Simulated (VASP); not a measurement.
# Zr3Cd (P1) in VASP: notebook

The runs below take Zr3Cd through single point, with PBEsol.

All numbers are computed with VASP 6.6.1; they aren't measurements. Logs are shortened: lines on timing, memory, paths and dates and some standing lists are left out, and cuts for length are marked.

### 1 The crystal as given

The typed cell holds 4 atoms: a = 4.495 Å, b = 4.431 Å, c = 4.480 Å, α = 91.33°, β = 89.69°, γ = 90.07°.

The cell comes from a database or a generator and needn't be the stable form of this composition.

### 2 Single point, PBEsol

INCAR

```
  ALGO = Normal
  EDIFF = 1E-6
  ENCUT = 520
  GGA = PS
  ISIF = 2
  ISMEAR = 1
  LASPH = T
  LCHARG = F
  LREAL = F
  LWAVE = F
  NBANDS = 32
  NELM = 80
  PREC = Accurate
  SIGMA = 0.1
```

KPOINTS

```
k-points
0
Gamma
  4 4 4
```

POSCAR

```
Zr3Cd
1.0
    4.4946238925     -0.0027853422      0.0120298831
   -0.0027853422      4.4306109378     -0.0517434723
    0.0120298831     -0.0517434723      4.4795590846
Zr Cd
3 1
Direct
    0.9765400000      0.4924300000      0.4870000000
    0.4833000000      0.0289400000      0.5079300000
    0.5107000000      0.5003400000      0.9726200000
    0.0152100000      0.9907500000      0.9792000000
```

Potentials or basis: VASP PAW PBE potentials, release 64 (Zr_sv, Cd).

Command:

```
$ cat potpaw_PBE.64/Zr_sv/POTCAR potpaw_PBE.64/Cd/POTCAR > POTCAR
$ mpirun -np 1 vasp_std > vasp.out
```

OUTCAR:

```text
EDIFF = 1E-6
   ENCUT = 520
   GGA = PS
   ISIF = 2
   ISMEAR = 1
   LASPH = T
   LREAL = F
   NELM = 80
   PREC = Accurate

 ion  position               nearest neighbor table
   1  0.977  0.492  0.487-   3 3.01   2 3.02   2 3.07   4 3.09   3 3.12   4 3.15   4 3.17   4 3.21
                             3 3.25   2 3.25   2 3.29   3 3.32
   2  0.483  0.029  0.508-   3 2.92   4 2.98   1 3.02   1 3.07   3 3.17   4 3.18   4 3.21   3 3.22
                             1 3.25   1 3.29   3 3.31   4 3.36
   3  0.511  0.500  0.973-   2 2.92   1 3.01   4 3.11   1 3.12   4 3.14   4 3.17   2 3.17   4 3.20
                             2 3.22   1 3.25   2 3.31   1 3.32
   4  0.015  0.991  0.979-   2 2.98   1 3.09   3 3.11   3 3.14   1 3.15   3 3.17   1 3.17   2 3.18
                             3 3.20   2 3.21   1 3.21   2 3.36

  LATTYP: Found a triclinic cell.
 ALAT       =     4.4798740716
 B/A-ratio  =     0.9890710941
 C/A-ratio  =     1.0032962496
 COS(alpha) =     0.0012795296
 COS(beta)  =     0.0053687715
 COS(gamma) =     0.0232281168

  Lattice vectors:

 A1 = (   0.0120298831,  -0.0517434723,   4.4795590846)
 A2 = (   0.0027853422,  -4.4306109378,   0.0517434723)
 A3 = (   4.4946238925,  -0.0027853422,   0.0120298831)

Analysis of symmetry for initial positions (statically):
=====================================================================
 Subroutine PRICEL returns:
 Original cell was already a primitive cell.

 Routine SETGRP: Setting up the symmetry group for a
 triclinic supercell.

 Subroutine GETGRP returns: Found  1 space group operations
 (whereof  1 operations were pure point group operations)
 out of a pool of  2 trial point group operations.

The static configuration has the point symmetry C_1 .

Analysis of symmetry for dynamics (positions and initial velocities):
=====================================================================
 Subroutine PRICEL returns:
 Original cell was already a primitive cell.

 Routine SETGRP: Setting up the symmetry group for a
 triclinic supercell.

 Subroutine GETGRP returns: Found  1 space group operations
 (whereof  1 operations were pure point group operations)
 out of a pool of  2 trial point group operations.

The dynamic configuration has the point symmetry C_1 .

 Subroutine INISYM returns: Found  1 space group operations
 (whereof  1 operations are pure point group operations),
 and found     1 'primitive' translations

----------------------------------------------------------------------------------------

                                     Primitive cell

  volume of cell :      89.1929

  direct lattice vectors                    reciprocal lattice vectors
     4.494623892 -0.002785342  0.012029883     0.222489704  0.000132910 -0.000595962
    -0.002785342  4.430610938 -0.051743472     0.000132910  0.225733039  0.002607090
     0.012029883 -0.051743472  4.479559085    -0.000595962  0.002607090  0.223267971

  length of vectors
     4.494640855  4.430913949  4.479874072     0.222490542  0.225748132  0.223283988

  position of ions in fractional coordinates (direct lattice)
     0.976540000  0.492430000  0.487000000
     0.483300000  0.028940000  0.507930000
     0.510700000  0.500340000  0.972620000
     0.015210000  0.990750000  0.979200000

  ion indices of the primitive-cell ions
   primitive index   ion index
                 1           1
                 2           2
                 3           3
                 4           4

----------------------------------------------------------------------------------------

 KPOINTS: k-points

Automatic generation of k-mesh.
 Grid dimensions read from file:
 generate k-points for:    4    4    4

 Generating k-lattice:

  Cartesian coordinates                     Fractional coordinates (reciprocal lattice)
     0.055622426  0.000033228 -0.000148991     0.250000000  0.000000000 -0.000000000
     0.000033228  0.056433260  0.000651772     0.000000000  0.250000000  0.000000000
    -0.000148991  0.000651772  0.055816993     0.000000000 -0.000000000  0.250000000

  Length of vectors
     0.055622635  0.056437033  0.055820997

  Shift w.r.t. Gamma in fractional coordinates (k-lattice)
     0.000000000  0.000000000  0.000000000

 Subroutine IBZKPT returns following result:
 ===========================================

 Found     36 irreducible k-points:

 Following reciprocal coordinates:
            Coordinates               Weight
  0.000000  0.000000  0.000000      1.000000
  0.250000 -0.000000 -0.000000      2.000000
  0.500000 -0.000000 -0.000000      1.000000
 -0.000000  0.250000  0.000000      2.000000
  0.250000  0.250000  0.000000      2.000000
  0.500000  0.250000  0.000000      2.000000
[... 16 lines left out ...]
  0.000000 -0.250000  0.250000      2.000000
  0.250000 -0.250000  0.250000      2.000000
 [... further k-points ...]
   k-points           NKPTS =     36   k-points in BZ     NKDIM =     36   number of bands    NBANDS=     32
[... 48 lines left out ...]
 non-spin polarized calculation
 Methfessel and Paxton  Order N= 1 SIGMA  =   0.10
  energy-cutoff  :      520.00
  volume of cell :       89.19
 maximum number of plane-waves:      2425
 NGX is ok and might be reduce to    36
   NGX = 17   NGY = 17   NGZ = 17

 number of electron      47.9999998 magnetization

 Free energy of the ion-electron system (eV)
  ---------------------------------------------------
  ext. energy  EPLUGINS =         0.00000000
  ---------------------------------------------------
  free energy    TOTEN  =       -28.54233073 eV

  energy without entropy =      -28.53913569  energy(sigma->0) =      -28.54126572

 E-fermi :   7.3725     XC(G=0): -11.3223

 val. band max:        7.3715246059   @ k =  -0.2500  -0.2500   0.2500
 cond. band min:       7.3797900702   @ k =  -0.2500   0.5000   0.2500
 fundamental gap:      0.0082654643
 Fermi energy:         7.3724548856

 k-point     1 :       0.0000    0.0000    0.0000
  band No.  band energies     occupation
      1     -41.1870      2.00000
      2     -41.0106      2.00000
      3     -40.9939      2.00000
      4     -19.6111      2.00000
      5     -19.5490      2.00000
      6     -19.5036      2.00000
[... 24 lines left out ...]
     31      11.6819      0.00000
     32      11.8256      0.00000

 k-point     2 :       0.2500   -0.0000   -0.0000
  band No.  band energies     occupation
      1     -41.1659      2.00000
      2     -41.0332      2.00000
      3     -40.9925      2.00000
      4     -19.5655      2.00000
      5     -19.4684      2.00000
      6     -19.4469      2.00000
[... 24 lines left out ...]
     31      10.9838      0.00000
     32      11.5777      0.00000

 k-point     3 :       0.5000   -0.0000   -0.0000
  band No.  band energies     occupation
      1     -41.1332      2.00000
      2     -41.0664      2.00000
      3     -40.9918      2.00000
      4     -19.5101      2.00000
      5     -19.3674      2.00000
      6     -19.3282      2.00000
[... 24 lines left out ...]
     31      10.1911      0.00000
     32      10.2212      0.00000

 k-point     4 :      -0.0000    0.2500    0.0000
  band No.  band energies     occupation
      1     -41.1668      2.00000
      2     -41.0186      2.00000
      3     -41.0059      2.00000
      4     -19.5485      2.00000
      5     -19.4920      2.00000
      6     -19.4370      2.00000
[... 24 lines left out ...]
     31      11.0416      0.00000
     32      11.5047      0.00000

 k-point     5 :       0.2500    0.2500    0.0000
  band No.  band energies     occupation
      1     -41.1479      2.00000
      2     -41.0358      2.00000
      3     -41.0073      2.00000
      4     -19.5370      2.00000
      5     -19.4758      2.00000
      6     -19.3646      2.00000
[... 584 lines left out ...]
     31      10.4021      0.00000
     32      10.6618      0.00000

 k-point    22 :      -0.2500    0.5000    0.2500
  band No.  band energies     occupation
      1     -41.1107      2.00000
      2     -41.0470      2.00000
      3     -41.0324      2.00000
      4     -19.5959      2.00000
      5     -19.4739      2.00000
      6     -19.4272      2.00000
[... 24 lines left out ...]
     31      10.5145      0.00000
     32      10.6288      0.00000

 k-point    23 :       0.0000   -0.2500    0.2500
  band No.  band energies     occupation
      1     -41.1502      2.00000
      2     -41.0276      2.00000
      3     -41.0132      2.00000
      4     -19.5950      2.00000
      5     -19.4477      2.00000
      6     -19.3258      2.00000
[... 24 lines left out ...]
     31      10.8158      0.00000
     32      11.0988      0.00000

 k-point    24 :       0.2500   -0.2500    0.2500
  band No.  band energies     occupation
      1     -41.1342      2.00000
      2     -41.0426      2.00000
      3     -41.0138      2.00000
      4     -19.6494      2.00000
      5     -19.4145      2.00000
      6     -19.3741      2.00000
[... 24 lines left out ...]
     31      10.6544      0.00000
     32      10.9058      0.00000

 [... further k-points ...]
[... 5 lines left out ...]
  --------------------------------------------------------------------------------------
  -------------------------------------------------------------------------------------
  Total       -1.8810219     -1.7170402     -1.6364799      0.1959998      0.8018861     -0.5738575
  in kB      -33.7889002    -30.8432883    -29.3961791      3.5207553     14.4043244    -10.3082339
  external PRESSURE =     -31.3427892 kB  Pullay stress =       0.0000000 kB

 VOLUME and BASIS-vectors are now :
 -----------------------------------------------------------------------------
  energy-cutoff  :      520.00
  volume of cell :       89.19
      direct lattice vectors                 reciprocal lattice vectors
     4.494623892 -0.002785342  0.012029883     0.222489704  0.000132910 -0.000595962
    -0.002785342  4.430610938 -0.051743472     0.000132910  0.225733039  0.002607090
     0.012029883 -0.051743472  4.479559085    -0.000595962  0.002607090  0.223267971

 POSITION                                       TOTAL-FORCE (eV/Angst)
 -----------------------------------------------------------------------------------
      4.39367      2.15385      2.16781         0.563492      0.438497     -0.123929
      2.17828      0.10059      2.27962         0.398420     -0.905981     -0.865936
      2.30571      2.16506      4.33716        -0.475982      0.245128      0.658016
      0.07738      4.33892      4.33530        -0.485930      0.222356      0.331850
 -----------------------------------------------------------------------------------
    total drift:                                0.000135     -0.000356     -0.000049

  FREE ENERGIE OF THE ION-ELECTRON SYSTEM (eV)
  ---------------------------------------------------
  free  energy   TOTEN  =       -28.5423307325 eV

  energy  without entropy=      -28.5391356908  energy(sigma->0) =      -28.54126572
```

It took 71 s on 1 thread of Intel Xeon 6975P-C, shared host; peak memory 0.25 GiB.

What came out:

| Quantity | Value |
| --- | --- |
| Free energy | -28.5423 eV |
| Pressure | -3.1 GPa |
| Largest force | 1.315 eV/Å |
| Band gap on the k mesh | none (metal or under the smearing width) |

Forces in eV/Å, atoms in the order of the input:
```
Zr   0.563  0.438 -0.124
Zr   0.398 -0.906 -0.866
Zr  -0.476  0.245  0.658
Cd  -0.486  0.222  0.332
```

Stress tensor (GPa, compression positive):
```
-3.38  0.35 -1.03
 0.35 -3.08  1.44
-1.03  1.44 -2.94
```

Levels at points of the mesh, in eV from the Fermi level:
| k point | band 22 | band 23 | band 24 | band 25 | band 26 | band 27 |
| --- | --- | --- | --- | --- | --- | --- |
| (0.00, 0.00, 0.00) | -1.13 | -1.10 | -1.04 | 1.80 | 1.89 | 2.01 |
| (0.50, 0.00, 0.00) | -0.88 | -0.81 | 0.30 | 0.73 | 0.85 | 1.19 |
| (0.00, 0.50, 0.00) | -0.92 | -0.90 | 0.36 | 0.76 | 0.89 | 1.13 |
| (0.50, 0.50, 0.00) | -1.01 | -0.35 | -0.27 | -0.19 | 1.02 | 1.12 |
| (0.00, 0.00, 0.50) | -0.90 | -0.84 | 0.32 | 0.79 | 0.86 | 1.21 |
| (0.50, 0.00, 0.50) | -1.05 | -0.38 | -0.29 | -0.17 | 1.07 | 1.20 |
| (0.00, 0.50, 0.50) | -0.99 | -0.36 | -0.30 | -0.16 | 1.04 | 1.09 |
| (0.50, 0.50, 0.50) | -0.05 | -0.01 | 0.05 | 0.69 | 0.92 | 1.00 |

Caveat: the PAW data sets were made with another functional, which shifts forces and pressure a little.

### 3 Single point, PBEsol

This run uses another cell than the first one, of 22.41 Å³/atom, 1.005 times its volume.

INCAR

```
PREC = Accurate ; ENCUT = 520
EDIFF = 1E-6 ; ISMEAR = 1
SIGMA = 0.1 ; LREAL = False
LASPH = True ; NELM = 60
ALGO = Normal ; ISIF = 2
LWAVE = False ; LCHARG = True
GGA = PS ; LELF = True
LVHAR = True ; NBANDS = 32
```

KPOINTS

```
regular mesh
0
Gamma
  4 4 4
```

POSCAR

```
Zr3Cd
1.0
    4.5021400000     -0.0027900000      0.0120500000
   -0.0027900000      4.4380200000     -0.0518300000
    0.0120500000     -0.0518300000      4.4870500000
Zr Cd
3 1
Direct
    0.9765400000      0.4924300000      0.4870000000
    0.4833000000      0.0289400000      0.5079300000
    0.5107000000      0.5003400000      0.9726200000
    0.0152100000      0.9907500000      0.9792000000
```

Potentials or basis: VASP PAW PBE potentials, release 64 (Zr_sv, Cd).

Command:

```
$ cat potpaw_PBE.64/Zr_sv/POTCAR potpaw_PBE.64/Cd/POTCAR > POTCAR
$ mpirun -np 1 vasp_std > vasp.out
```

Wall time 1.7 min (1 thread of Intel Xeon 6975P-C, shared host); peak memory 0.26 GiB.

The run converged. Its results:

| Item | Value |
| --- | --- |
| Free energy | -28.5332 eV |
| Pressure | -3.6 GPa |
| Largest force | 1.299 eV/Å |
| Band gap on the k mesh | none (metal or under the smearing width) |

Forces in eV/Å, atoms in the order of the input:
```
Zr   0.557  0.432 -0.117
Zr   0.396 -0.895 -0.855
Zr  -0.473  0.241  0.648
Cd  -0.480  0.222  0.324
```

Stress tensor (GPa, compression positive):
```
-3.80  0.34 -1.01
 0.34 -3.50  1.43
-1.01  1.43 -3.36
```

Levels at points of the mesh, in eV from the Fermi level:
```csv
k point,band 21,band 22,band 23,band 24,band 25,band 26,band 27,band 28
"(0.00, 0.00, 0.00)",-1.19,-1.12,-1.10,-1.03,1.79,1.87,2.00,2.53
"(0.50, 0.00, 0.00)",-1.01,-0.87,-0.81,0.30,0.73,0.84,1.18,1.77
"(0.00, 0.50, 0.00)",-1.04,-0.91,-0.89,0.36,0.75,0.88,1.13,1.70
"(0.50, 0.50, 0.00)",-1.26,-1.01,-0.34,-0.26,-0.19,1.02,1.11,1.93
"(0.00, 0.00, 0.50)",-0.98,-0.89,-0.84,0.32,0.78,0.85,1.21,1.73
"(0.50, 0.00, 0.50)",-1.25,-1.05,-0.38,-0.28,-0.17,1.07,1.20,1.88
"(0.00, 0.50, 0.50)",-1.30,-1.00,-0.36,-0.30,-0.16,1.03,1.09,1.78
"(0.50, 0.50, 0.50)",-1.75,-0.06,-0.02,0.05,0.69,0.92,0.99,1.58
```

Caveat: the PAW data sets were made with another functional, which shifts forces and pressure a little.

### 4 Single point, PBEsol

This run uses another cell than the first one, of 22.41 Å³/atom, 1.005 times its volume.

INCAR

```
SYSTEM = Zr3Cd
PREC = Accurate
ENCUT = 520
EDIFF = 1E-6
ISMEAR = 1
SIGMA = 0.1
LREAL = .False.
LASPH = .True.
NELM = 80
ALGO = Normal
ISIF = 2
LWAVE = .False.
LCHARG = .False.
GGA = PS
NBANDS = 32
```

KPOINTS

```
regular mesh
0
Gamma
  4 4 4
  0 0 0
```

Edit POSCAR of step 3 so:

```diff
@@ -8,3 +8,3 @@
 Direct
-    0.9765400000      0.4924300000      0.4870000000
+    0.9765406634      0.4935567809      0.4870130137
     0.4833000000      0.0289400000      0.5079300000
```

Command:

```
$ cat potpaw_PBE.64/Zr_sv/POTCAR potpaw_PBE.64/Cd/POTCAR > POTCAR
$ mpirun -np 1 vasp_std > vasp.out
```

It took 1.9 min on 1 thread of Intel Xeon 6975P-C, shared host; peak memory 0.25 GiB.

The run converged. Its results:

```
Free energy            : -28.5352 eV
Pressure               : -3.6 GPa
Largest force          : 1.289 eV/Å
Band gap on the k mesh : none (metal or under the smearing width)
```

Forces in eV/Å, atoms in the order of the input:
```
Zr   0.556  0.401 -0.119
Zr   0.396 -0.882 -0.853
Zr  -0.473  0.247  0.647
Cd  -0.480  0.233  0.326
```

Stress tensor (GPa, compression positive):
```
-3.82  0.34 -1.01
 0.34 -3.51  1.42
-1.01  1.42 -3.36
```

Levels at points of the mesh, in eV from the Fermi level:
```csv
k point,band 21,band 22,band 23,band 24,band 25,band 26,band 27,band 28
"(0.00, 0.00, 0.00)",-1.19,-1.12,-1.10,-1.03,1.79,1.87,2.00,2.53
"(0.50, 0.00, 0.00)",-1.01,-0.87,-0.81,0.30,0.73,0.84,1.18,1.77
"(0.00, 0.50, 0.00)",-1.04,-0.91,-0.89,0.36,0.75,0.88,1.13,1.70
"(0.50, 0.50, 0.00)",-1.26,-1.01,-0.34,-0.27,-0.18,1.02,1.11,1.93
"(0.00, 0.00, 0.50)",-0.98,-0.89,-0.84,0.32,0.78,0.85,1.21,1.73
"(0.50, 0.00, 0.50)",-1.25,-1.05,-0.37,-0.28,-0.17,1.06,1.20,1.88
"(0.00, 0.50, 0.50)",-1.30,-1.00,-0.35,-0.30,-0.16,1.04,1.09,1.78
"(0.50, 0.50, 0.50)",-1.75,-0.06,-0.02,0.05,0.69,0.91,0.99,1.58
```

Caveat: the PAW data sets were made with another functional, which shifts forces and pressure a little.

### 5 Single point, PBEsol

This run uses another cell than the first one, of 22.41 Å³/atom, 1.005 times its volume.

Edit INCAR of step 4 so:

```diff
@@ -12,4 +12,6 @@
 LWAVE = .False.
-LCHARG = .False.
+LCHARG = .True.
 GGA = PS
+LELF = .True.
+LVHAR = .True.
 NBANDS = 32
```

KPOINTS is that of step 4.

Edit POSCAR of step 4 so:

```diff
@@ -8,3 +8,3 @@
 Direct
-    0.9765406634      0.4935567809      0.4870130137
+    0.9765393366      0.4913032191      0.4869869863
     0.4833000000      0.0289400000      0.5079300000
```

Command:

```
$ cat potpaw_PBE.64/Zr_sv/POTCAR potpaw_PBE.64/Cd/POTCAR > POTCAR
$ mpirun -np 1 vasp_std > vasp.out
```

Run time: 1.7 min. Hardware: 1 thread of Intel Xeon 6975P-C, shared host; peak memory 0.26 GiB.

It converged, with:

| Item | Value |
| --- | --- |
| Free energy | -28.5309 eV |
| Pressure | -3.5 GPa |
| Largest force | 1.309 eV/Å |
| Band gap on the k mesh | none (metal or under the smearing width) |

Forces on the atoms (eV/Å):
```
Zr   0.558  0.462 -0.115
Zr   0.396 -0.908 -0.857
Zr  -0.474  0.235  0.649
Cd  -0.480  0.211  0.322
```

Stress tensor (GPa, compression positive):
```
-3.78  0.34 -1.01
 0.34 -3.48  1.43
-1.01  1.43 -3.36
```

Levels at points of the mesh, in eV from the Fermi level:
```csv
k point,band 22,band 23,band 24,band 25,band 26,band 27
"(0.00, 0.00, 0.00)",-1.12,-1.09,-1.03,1.79,1.87,1.99
"(0.50, 0.00, 0.00)",-0.87,-0.81,0.30,0.72,0.84,1.19
"(0.00, 0.50, 0.00)",-0.91,-0.89,0.36,0.75,0.88,1.12
"(0.50, 0.50, 0.00)",-1.01,-0.34,-0.26,-0.19,1.02,1.11
"(0.00, 0.00, 0.50)",-0.89,-0.84,0.32,0.78,0.85,1.21
"(0.50, 0.00, 0.50)",-1.05,-0.38,-0.29,-0.17,1.07,1.20
"(0.00, 0.50, 0.50)",-1.00,-0.36,-0.30,-0.16,1.03,1.09
"(0.50, 0.50, 0.50)",-0.06,-0.02,0.05,0.69,0.92,0.99
```

Caveat: the PAW data sets were made with another functional, which shifts forces and pressure a little.
